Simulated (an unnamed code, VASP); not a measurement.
# BaTiO3: VASP beside the unnamed code

One calculation is typed for both programs; each brings its own data sets and cutoff. How far apart do they land? The cell is taken from a series of VASP runs on this material, whose earlier steps may have relaxed, scaled or displaced it; both programs get it as it stands.

Method: plane waves, with VASP 6.6.1 beside it; relaxation of cell and atoms at PBEsol, DFT+U and relaxation of cell and atoms at PBEsol with D3(BJ), DFT+U, in the unnamed code.

## Step 1: The structure

The structure is tetragonal, space group P4mm (No. 99). The conventional cell has a = 3.990 Å, b = 3.990 Å, c = 4.023 Å, α = 90.00°, β = 90.00°, γ = 90.00°. Nearest to Ba lie 12 O at 2.80 to 2.87 Å. Nearest to Ti lie 6 O at 1.84 to 2.18 Å. O has 2 Ti at 2.00 Å and 4 Ba at 2.80 to 2.87 Å nearest. O has 2 Ti at 1.84 to 2.18 Å and 4 Ba at 2.82 Å nearest. Farther neighbours and most contacts between anions are not listed.

Coordinates:

```
Ba Ti O
1.0
     3.99048    0.00000    0.00000
     0.00000    3.99048    0.00000
     0.00000    0.00000    4.02303
Ba Ti O
1 1 3
Direct
  0.00000 0.00000 0.00000
  0.50000 0.50000 0.52200
  0.00000 0.50000 0.48800
  0.50000 0.00000 0.48800
  0.50000 0.50000 0.97900
```

## Step 2: VASP: relaxation of cell and atoms, PBEsol, DFT+U

The relaxed volume is the usual yardstick between codes: its relative difference is about their pressure difference at one cell divided by the bulk modulus.

Lines of VASP's logs that name or quote its potential files are left out.

Input file INCAR:

```
SYSTEM = BaTiO3
PREC = Accurate
ENCUT = 520
EDIFF = 1E-07
NELM = 100
ISMEAR = 0
SIGMA = 0.03
LREAL = .FALSE.
ALGO = Normal
GGA = PS
NBANDS = 29
ISPIN = 2
MAGMOM = 0 1 0 0 0
LDAU = .TRUE.
LDAUTYPE = 2
LDAUL = -1 2 -1
LDAUU = 0 4 0
LDAUJ = 0 0 0
LDAUPRINT = 1
LASPH = .TRUE.
LMAXMIX = 4
LORBIT = 11
LWAVE = .FALSE.
LCHARG = .FALSE.
KPAR = 8
IBRION = 2
NSW = 50
ISIF = 3
EDIFFG = -0.002
```

Input file POSCAR:

```
BaTiO3
1.0
    3.9904800000      0.0000000000      0.0000000000
    0.0000000000      3.9904800000      0.0000000000
    0.0000000000      0.0000000000      4.0230300000
Ba Ti O
1 1 3
Direct
    0.0000000000      0.0000000000      0.0000000000
    0.5000000000      0.5000000000      0.5220000000
    0.0000000000      0.5000000000      0.4880000000
    0.5000000000      0.0000000000      0.4880000000
    0.5000000000      0.5000000000      0.9790000000
```

Input file KPOINTS:

```
Automatic mesh
0
Gamma
6 6 6
0 0 0
```

PAW data sets: Ba_sv, Ti_sv and O (PBE family, release 64).

Run with:

```bash
$ mpirun -np 8 vasp_std
```

Numbers of over 12 decimals in the logs are rounded to 6 here.

Output:

```text
[banner, memory and clock lines left out]
running    8 mpi-ranks, on    1 nodes
 distrk:  each k-point on    1 cores,    8 groups
 distr:  one band on    1 cores,    1 groups

 POSCAR found type information on POSCAR BaTiO
 POSCAR found :  3 types and       5 ions
|                                                                             |
|           W    W    AA    RRRRR   N    N  II  N    N   GGGG   !!!           |
|           W    W   A  A   R    R  NN   N  II  NN   N  G    G  !!!           |
|           W    W  A    A  R    R  N N  N  II  N N  N  G       !!!           |
|           W WW W  AAAAAA  RRRRR   N  N N  II  N  N N  G  GGG   !            |
|           WW  WW  A    A  R   R   N   NN  II  N   NN  G    G                |
|           W    W  A    A  R    R  N    N  II  N    N   GGGG   !!!           |
|                                                                             |
|     For optimal performance we recommend to set                             |
|       NCORE = 2 up to number-of-cores-per-socket                            |
|     NCORE specifies how many cores store one orbital (NPAR=cpu/NCORE).      |
|     This setting can greatly improve the performance of VASP for DFT.       |
|     The default, NCORE=1 might be grossly inefficient on modern             |
|     multi-core architectures or massively parallel machines. Do your        |
|     Unfortunately you need to use the default for GW and RPA                |
|     calculations (for HF NCORE is supported but not extensively tested      |
|     yet).                                                                   |
|                                                                             |

|                                                                             |
|               ----> ADVICE to this user running VASP <----                  |
|                                                                             |
|     You enforced a specific xc type in the INCAR file but a different       |
|     [... a line on the potential file left out ...]
|     I HOPE YOU KNOW WHAT YOU ARE DOING!                                     |
|                                                                             |

 LDA part: xc-table for (Slater+PW92), standard interpolation
 POSCAR, INCAR and KPOINTS ok, starting setup
 FFT: planning ... GRIDC
 FFT: planning ... GRID_SOFT
 FFT: planning ... GRID
 WAVECAR not read
 entering main loop
       N       E                     dE             d eps       ncg     rms          rms(c)
DAV:   1     0.432934484814E+03    0.43293E+03   -0.20291E+04  4640   0.147E+03
DAV:   2    -0.538827299607E+01   -0.43832E+03   -0.41727E+03  5312   0.420E+02
DAV:   3    -0.480522383291E+02   -0.42664E+02   -0.42249E+02  6579   0.129E+02
DAV:   4    -0.500981874402E+02   -0.20459E+01   -0.20410E+01  6887   0.237E+01
DAV:   5    -0.501587703543E+02   -0.60583E-01   -0.60574E-01  6169   0.329E+00    0.241E+01
DAV:   6    -0.391606833807E+02    0.10998E+02   -0.46787E+01  6464   0.653E+01    0.920E+00
DAV:   7    -0.392958489688E+02   -0.13517E+00   -0.62772E+00  5778   0.150E+01    0.594E+00
DAV:   8    -0.392647390696E+02    0.31110E-01   -0.12236E+00  5756   0.961E+00    0.232E+00
DAV:   9    -0.392328495415E+02    0.31890E-01   -0.17827E-01  5470   0.413E+00    0.970E-01
DAV:  10    -0.392350406909E+02   -0.21911E-02   -0.56999E-02  5480   0.153E+00    0.718E-01
DAV:  11    -0.392305366346E+02    0.45041E-02   -0.15512E-02  5621   0.122E+00    0.991E-02
DAV:  12    -0.392305022753E+02    0.34359E-04   -0.11017E-03  5561   0.211E-01    0.491E-02
DAV:  13    -0.392304988914E+02    0.33839E-05   -0.83058E-05  5841   0.695E-02    0.272E-02
DAV:  14    -0.392305119187E+02   -0.13027E-04   -0.24118E-05  6475   0.409E-02    0.132E-02
DAV:  15    -0.392305124926E+02   -0.57393E-06   -0.83666E-06  6092   0.202E-02    0.369E-03
DAV:  16    -0.392305125062E+02   -0.13566E-07   -0.46954E-07  5479   0.564E-03
   1 F= -.39230513E+02 E0= -.39230513E+02  d E =-.392305E+02  mag=    -0.0000
[... from here on, the cycles between the ionic steps are left out ...]
  10 F= -.39286539E+02 E0= -.39286539E+02  d E =-.900094E-03  mag=    -0.0000
  11 F= -.39286576E+02 E0= -.39286576E+02  d E =-.936938E-03  mag=    -0.0000
  12 F= -.39286706E+02 E0= -.39286706E+02  d E =-.130179E-03  mag=    -0.0000
  13 F= -.39286731E+02 E0= -.39286731E+02  d E =-.154760E-03  mag=    -0.0000
  14 F= -.39286738E+02 E0= -.39286738E+02  d E =-.750351E-05  mag=    -0.0000
  15 F= -.39286739E+02 E0= -.39286739E+02  d E =-.821716E-05  mag=    -0.0000
  16 F= -.39286739E+02 E0= -.39286739E+02  d E =-.815772E-05  mag=     0.0000
  17 F= -.39286739E+02 E0= -.39286739E+02  d E =-.836131E-05  mag=     0.0000
  18 F= -.39286739E+02 E0= -.39286739E+02  d E =-.845850E-05  mag=    -0.0000
  19 F= -.39286741E+02 E0= -.39286741E+02  d E =-.163364E-05  mag=     0.0000
 trial-energy change:   -0.000002  1 .order   -0.000002   -0.000003   -0.000001
 step:   1.7340(harm=  1.7340)  dis= 0.00036  next Energy=   -39.286742 (dE=-0.248E-05)
 bond charge predicted
       N       E                     dE             d eps       ncg     rms          rms(c)
DAV:   1    -0.392867422468E+02   -0.13608E-05   -0.23103E-04  5098   0.104E-01    0.105E-02
DAV:   2    -0.392867409336E+02    0.13132E-05   -0.74331E-06  5730   0.210E-02    0.392E-03
DAV:   3    -0.392867407091E+02    0.22446E-06   -0.15402E-06  5580   0.720E-03    0.988E-04
DAV:   4    -0.392867407981E+02   -0.89009E-07   -0.25472E-07  4163   0.245E-03
  20 F= -.39286741E+02 E0= -.39286741E+02  d E =-.149293E-05  mag=    -0.0000
 curvature:  -0.90 expect dE=-0.135E-05 dE for cont linesearch -0.114E-06
 trial: gam= 0.00000 g(F)=  0.464E-06 g(S)=  0.104E-05 ort =-0.613E-06 (trialstep = 0.121E+01)
 search vector abs. value=  0.150E-05
 reached required accuracy - stopping structural energy minimisation
```

Parts of OUTCAR (step 2):

```text
ion  position               nearest neighbor table
   1  0.000  0.000  0.000-   3 2.80   4 2.80   3 2.80   4 2.80   5 2.82   5 2.82   5 2.82   5 2.82
                             3 2.87   4 2.87   4 2.87   3 2.87   2 3.41   2 3.41   2 3.41   2 3.41
   2  0.500  0.500  0.522-   5 1.84   4 2.00   3 2.00   4 2.00   3 2.00   5 2.18   1 3.41   1 3.41
                             1 3.41   1 3.41   1 3.52   1 3.52   1 3.52   1 3.52
   3  0.000  0.500  0.488-   2 2.00   2 2.00   1 2.80   1 2.80   1 2.87   1 2.87
   4  0.500  0.000  0.488-   2 2.00   2 2.00   1 2.80   1 2.80   1 2.87   1 2.87
   5  0.500  0.500  0.979-   2 1.84   2 2.18   1 2.82   1 2.82   1 2.82   1 2.82

  LATTYP: Found a simple tetragonal cell.
 ALAT       =     3.9904800000
 C/A-ratio  =     1.0081569135

 Subroutine GETGRP returns: Found  8 space group operations
 (whereof  8 operations were pure point group operations)

The static configuration has the point symmetry C_4v.

 Found     40 irreducible k-points:

   k-points           NKPTS =     40   k-points in BZ     NKDIM =     40   number of bands    NBANDS=     29

   dimension x,y,z NGX =    30 NGY =   30 NGZ =   30
   dimension x,y,z NGXF=    60 NGYF=   60 NGZF=   60

   ENCUT  =  520.0 eV  38.22 Ry    6.18 a.u.   7.42  7.42  7.48*2*pi/ulx,y,z

   NELECT =      40.0000    total number of electrons

 k-points in reciprocal lattice and weights: Automatic mesh
   0.00000000  0.00000000  0.00000000       0.005
   0.16666667  0.00000000  0.00000000       0.019
   0.33333333  0.00000000  0.00000000       0.019
   0.50000000  0.00000000  0.00000000       0.009
   0.16666667  0.16666667  0.00000000       0.019
   0.33333333  0.16666667  0.00000000       0.037
   0.50000000  0.16666667  0.00000000       0.019
   0.33333333  0.33333333  0.00000000       0.019
   0.50000000  0.33333333  0.00000000       0.019
[...]
0.50000000  0.33333333  0.50000000       0.019
   0.50000000  0.50000000  0.50000000       0.005

atom =   2  type =  2  l = 2

 onsite density matrix

spin component  1

  0.1050  0.0000 -0.0000 -0.0000  0.0000
  0.0000  0.1050 -0.0000 -0.0000  0.0000
 -0.0000 -0.0000  0.2369 -0.0000  0.0000
 -0.0000 -0.0000 -0.0000  0.1050 -0.0000
  0.0000  0.0000  0.0000 -0.0000  0.2370

spin component  2

  0.1050  0.0000  0.0000 -0.0000  0.0000
  0.0000  0.1050 -0.0000  0.0000  0.0000
  0.0000 -0.0000  0.2369 -0.0000  0.0000
 -0.0000  0.0000 -0.0000  0.1050  0.0000
  0.0000  0.0000  0.0000  0.0000  0.2370

 occupancies and eigenvectors

  o =  0.1050  v =  0.0000  0.0000  0.0000  0.0000  0.0000  0.0000  0.6916 -0.0000  0.7223 -0.0000      0.0000  0.0000  0.0000  0.0000  0.0000  0.0000  0.0000  0.0000  0.0000  0.0000
  o =  0.1050  v =  0.0000  0.0000  0.0000  0.0000  0.0000  0.0000  0.7223 -0.0000 -0.6916  0.0000      0.0000  0.0000  0.0000  0.0000  0.0000  0.0000  0.0000  0.0000  0.0000  0.0000
  o =  0.1050  v =  0.0000 -0.3766 -0.0000  0.9264 -0.0000  0.0000  0.0000  0.0000  0.0000  0.0000      0.0000  0.0000  0.0000  0.0000  0.0000  0.0000  0.0000  0.0000  0.0000  0.0000
  o =  0.1050  v =  0.0000  0.9264  0.0000  0.3766  0.0000  0.0000  0.0000  0.0000  0.0000  0.0000      0.0000  0.0000  0.0000  0.0000  0.0000  0.0000  0.0000  0.0000  0.0000  0.0000
  o =  0.1050  v =  1.0000  0.0000  0.0000  0.0000  0.0000  0.0000  0.0000  0.0000  0.0000  0.0000      0.0000  0.0000  0.0000  0.0000  0.0000  0.0000  0.0000  0.0000  0.0000  0.0000
  o =  0.1050  v =  0.0000  0.0000  0.0000  0.0000  0.0000  1.0000  0.0000  0.0000  0.0000  0.0000      0.0000  0.0000  0.0000  0.0000  0.0000  0.0000  0.0000  0.0000  0.0000  0.0000
  o =  0.2369  v =  0.0000  0.0000  0.0000  0.0000  0.0000  0.0000  0.0000  1.0000  0.0000 -0.0000      0.0000  0.0000  0.0000  0.0000  0.0000  0.0000  0.0000  0.0000  0.0000  0.0000
  o =  0.2369  v =  0.0000 -0.0000  1.0000  0.0000 -0.0000  0.0000  0.0000  0.0000  0.0000  0.0000      0.0000  0.0000  0.0000  0.0000  0.0000  0.0000  0.0000  0.0000  0.0000  0.0000
  o =  0.2370  v =  0.0000 -0.0000  0.0000  0.0000  1.0000  0.0000  0.0000  0.0000  0.0000  0.0000      0.0000  0.0000  0.0000  0.0000  0.0000  0.0000  0.0000  0.0000  0.0000  0.0000
  o =  0.2370  v =  0.0000  0.0000  0.0000  0.0000  0.0000  0.0000 -0.0000  0.0000  0.0000  1.0000      0.0000  0.0000  0.0000  0.0000  0.0000  0.0000  0.0000  0.0000  0.0000  0.0000

 average (electrostatic) potential at core
       1 -32.6729       2 -77.8821       3 -69.5345       4 -69.5345       5 -69.5339

 E-fermi :   4.0668

 spin component 1
 k-point     1 :       0.0000    0.0000    0.0000
  band No.  band energies     occupation
    ...
     16       2.6775      1.00000
     17       2.6775      1.00000
     18       3.6020      1.00000
     19       3.6022      1.00000
     20       3.6022      1.00000
     21       5.9455      0.00000
     22       5.9455      0.00000
     23       5.9456      0.00000
     24       7.7345      0.00000
     25       7.7350      0.00000
    ...

 k-point     2 :       0.1667    0.0000    0.0000
  band No.  band energies     occupation
    ...
     16       2.4144      1.00000
     17       2.4290      1.00000
     18       2.9832      1.00000
     19       3.4245      1.00000
     20       3.4246      1.00000
     21       5.9918      0.00000
     22       6.4464      0.00000
     23       6.4465      0.00000
     24       7.7368      0.00000
     25       8.3871      0.00000
    ...

 k-point     3 :       0.3333    0.0000    0.0000
  band No.  band energies     occupation
    ...
     16       2.1059      1.00000
     17       2.1062      1.00000
     18       2.1143      1.00000
     19       3.1316      1.00000
     20       3.1316      1.00000
     21       6.0885      0.00000
     22       7.2948      0.00000
     23       7.2948      0.00000
     24       7.7403      0.00000
     25       9.2969      0.00000
    ...

 k-point     4 :       0.5000    0.0000    0.0000
  band No.  band energies     occupation
    ...
     16       1.8186      1.00000
     17       2.0288      1.00000
     18       2.0289      1.00000
     19       2.9981      1.00000
     20       2.9982      1.00000
     21       6.1391      0.00000
     22       7.6859      0.00000
     23       7.6859      0.00000
     24       7.7419      0.00000
     25       9.6533      0.00000
    ...

 k-point     5 :       0.1667    0.1667    0.0000
  band No.  band energies     occupation
    ...
     16       2.1585      1.00000
     17       2.6141      1.00000
     18       2.7026      1.00000
     19       3.2071      1.00000
     20       3.3036      1.00000
     21       6.4189      0.00000
     22       6.5331      0.00000
     23       6.7034      0.00000
     24       8.0491      0.00000
     25       8.7722      0.00000
    ...

 k-point     6 :       0.3333    0.1667    0.0000
  band No.  band energies     occupation
    ...
     16       1.8506      1.00000
     17       2.1901      1.00000
     18       2.6676      1.00000
     19       2.8506      1.00000
     20       3.1100      1.00000
     21       6.5371      0.00000
     22       7.3085      0.00000
     23       7.3558      0.00000
     24       8.1433      0.00000
     25       9.6591      0.00000
    ...

  Total        0.0071044      0.0071044      0.0025877      0.0000000      0.0000000      0.0000000
  in kB        0.1766833      0.1766833      0.0643549      0.0000000      0.0000000      0.0000000
  external PRESSURE =       0.1392405 kB  Pullay stress =       0.0000000 kB

  energy-cutoff  :      520.00
  volume of cell :       64.42
      direct lattice vectors                 reciprocal lattice vectors
     4.008652052  0.000000000  0.000000000     0.249460414  0.000000000  0.000000000
     0.000000000  4.008652052 -0.000000000     0.000000000  0.249460414  0.000000000
     0.000000000 -0.000000000  4.009108799     0.000000000  0.000000000  0.249431994

 POSITION                                       TOTAL-FORCE (eV/Angst)
 -----------------------------------------------------------------------------------
      0.00000     -0.00000      3.99027         0.000000     -0.000000      0.001423
      2.00433      2.00433      1.98552         0.000000     -0.000000      0.001730
      0.00000      2.00433      1.98645         0.000000      0.000000     -0.001515
      2.00433     -0.00000      1.98645        -0.000000      0.000000     -0.001515
      2.00433      2.00433      3.99098         0.000000      0.000000     -0.000124
 -----------------------------------------------------------------------------------
    total drift:                                0.000000      0.000000     -0.000676

  FREE ENERGIE OF THE ION-ELECTRON SYSTEM (eV)
  ---------------------------------------------------
  free  energy   TOTEN  =       -39.2867407981 eV

  energy  without entropy=      -39.2867407981  energy(sigma->0) =      -39.28674080

 reached required accuracy - stopping structural energy minimisation

 total charge
# of ion       s       p       d       tot
------------------------------------------
    1        2.003   5.634   0.339   7.976
    2        2.221   6.287   1.552  10.059
    3        1.557   3.463   0.000   5.020
    4        1.557   3.463   0.000   5.020
    5        1.557   3.463   0.000   5.020
--------------------------------------------------
tot          8.895  22.309   1.891  33.095

 magnetization (x)
# of ion       s       p       d       tot
------------------------------------------
    1       -0.000   0.000   0.000   0.000
    2        0.000   0.000  -0.000   0.000
    3       -0.000  -0.000   0.000  -0.000
    4       -0.000  -0.000   0.000  -0.000
    5        0.000  -0.000   0.000   0.000
--------------------------------------------------
tot          0.000  -0.000   0.000  -0.000

[... 1 further part left out ...]
```

CONTCAR:

```
BaTiO3
   1.00000000000000
     4.0086520523358038    0.0000000000000000    0.0000000000000000
     0.0000000000000000    4.0086520523358038   -0.0000000000000000
     0.0000000000000000   -0.0000000000000000    4.0091087989084873
  Ba              Ti              O
     1     1     3
Direct
     0.0000000000000000    0.0000000000000000    0.9953008212070672
     0.5000000000000000    0.5000000000000000    0.4952515995135756
     0.0000000000000000    0.5000000000000000    0.4954848404695124
     0.5000000000000000    0.0000000000000000    0.4954848404695124
     0.5000000000000000    0.5000000000000000    0.9954778983403290
```

The moments of VASP's start collapse, so its state is non-magnetic. The run keeps the 8 symmetry operations of its start, so it cannot find a distortion of lower symmetry.

(Part 1 of 2 ends here.)

[Lines on the potential files, build, host, timing and source positions are cut from VASP's logs without a mark.]

[Logs are printed without paths, hosts, clocks, repeated set-up lines and the standing remarks that a program may print on its own settings, such as how far it seeks lower states.]

[Hosts, paths, dates, database ids (printed as entryN), source tags and the programs' standing remarks are cut or masked in the printed files.]
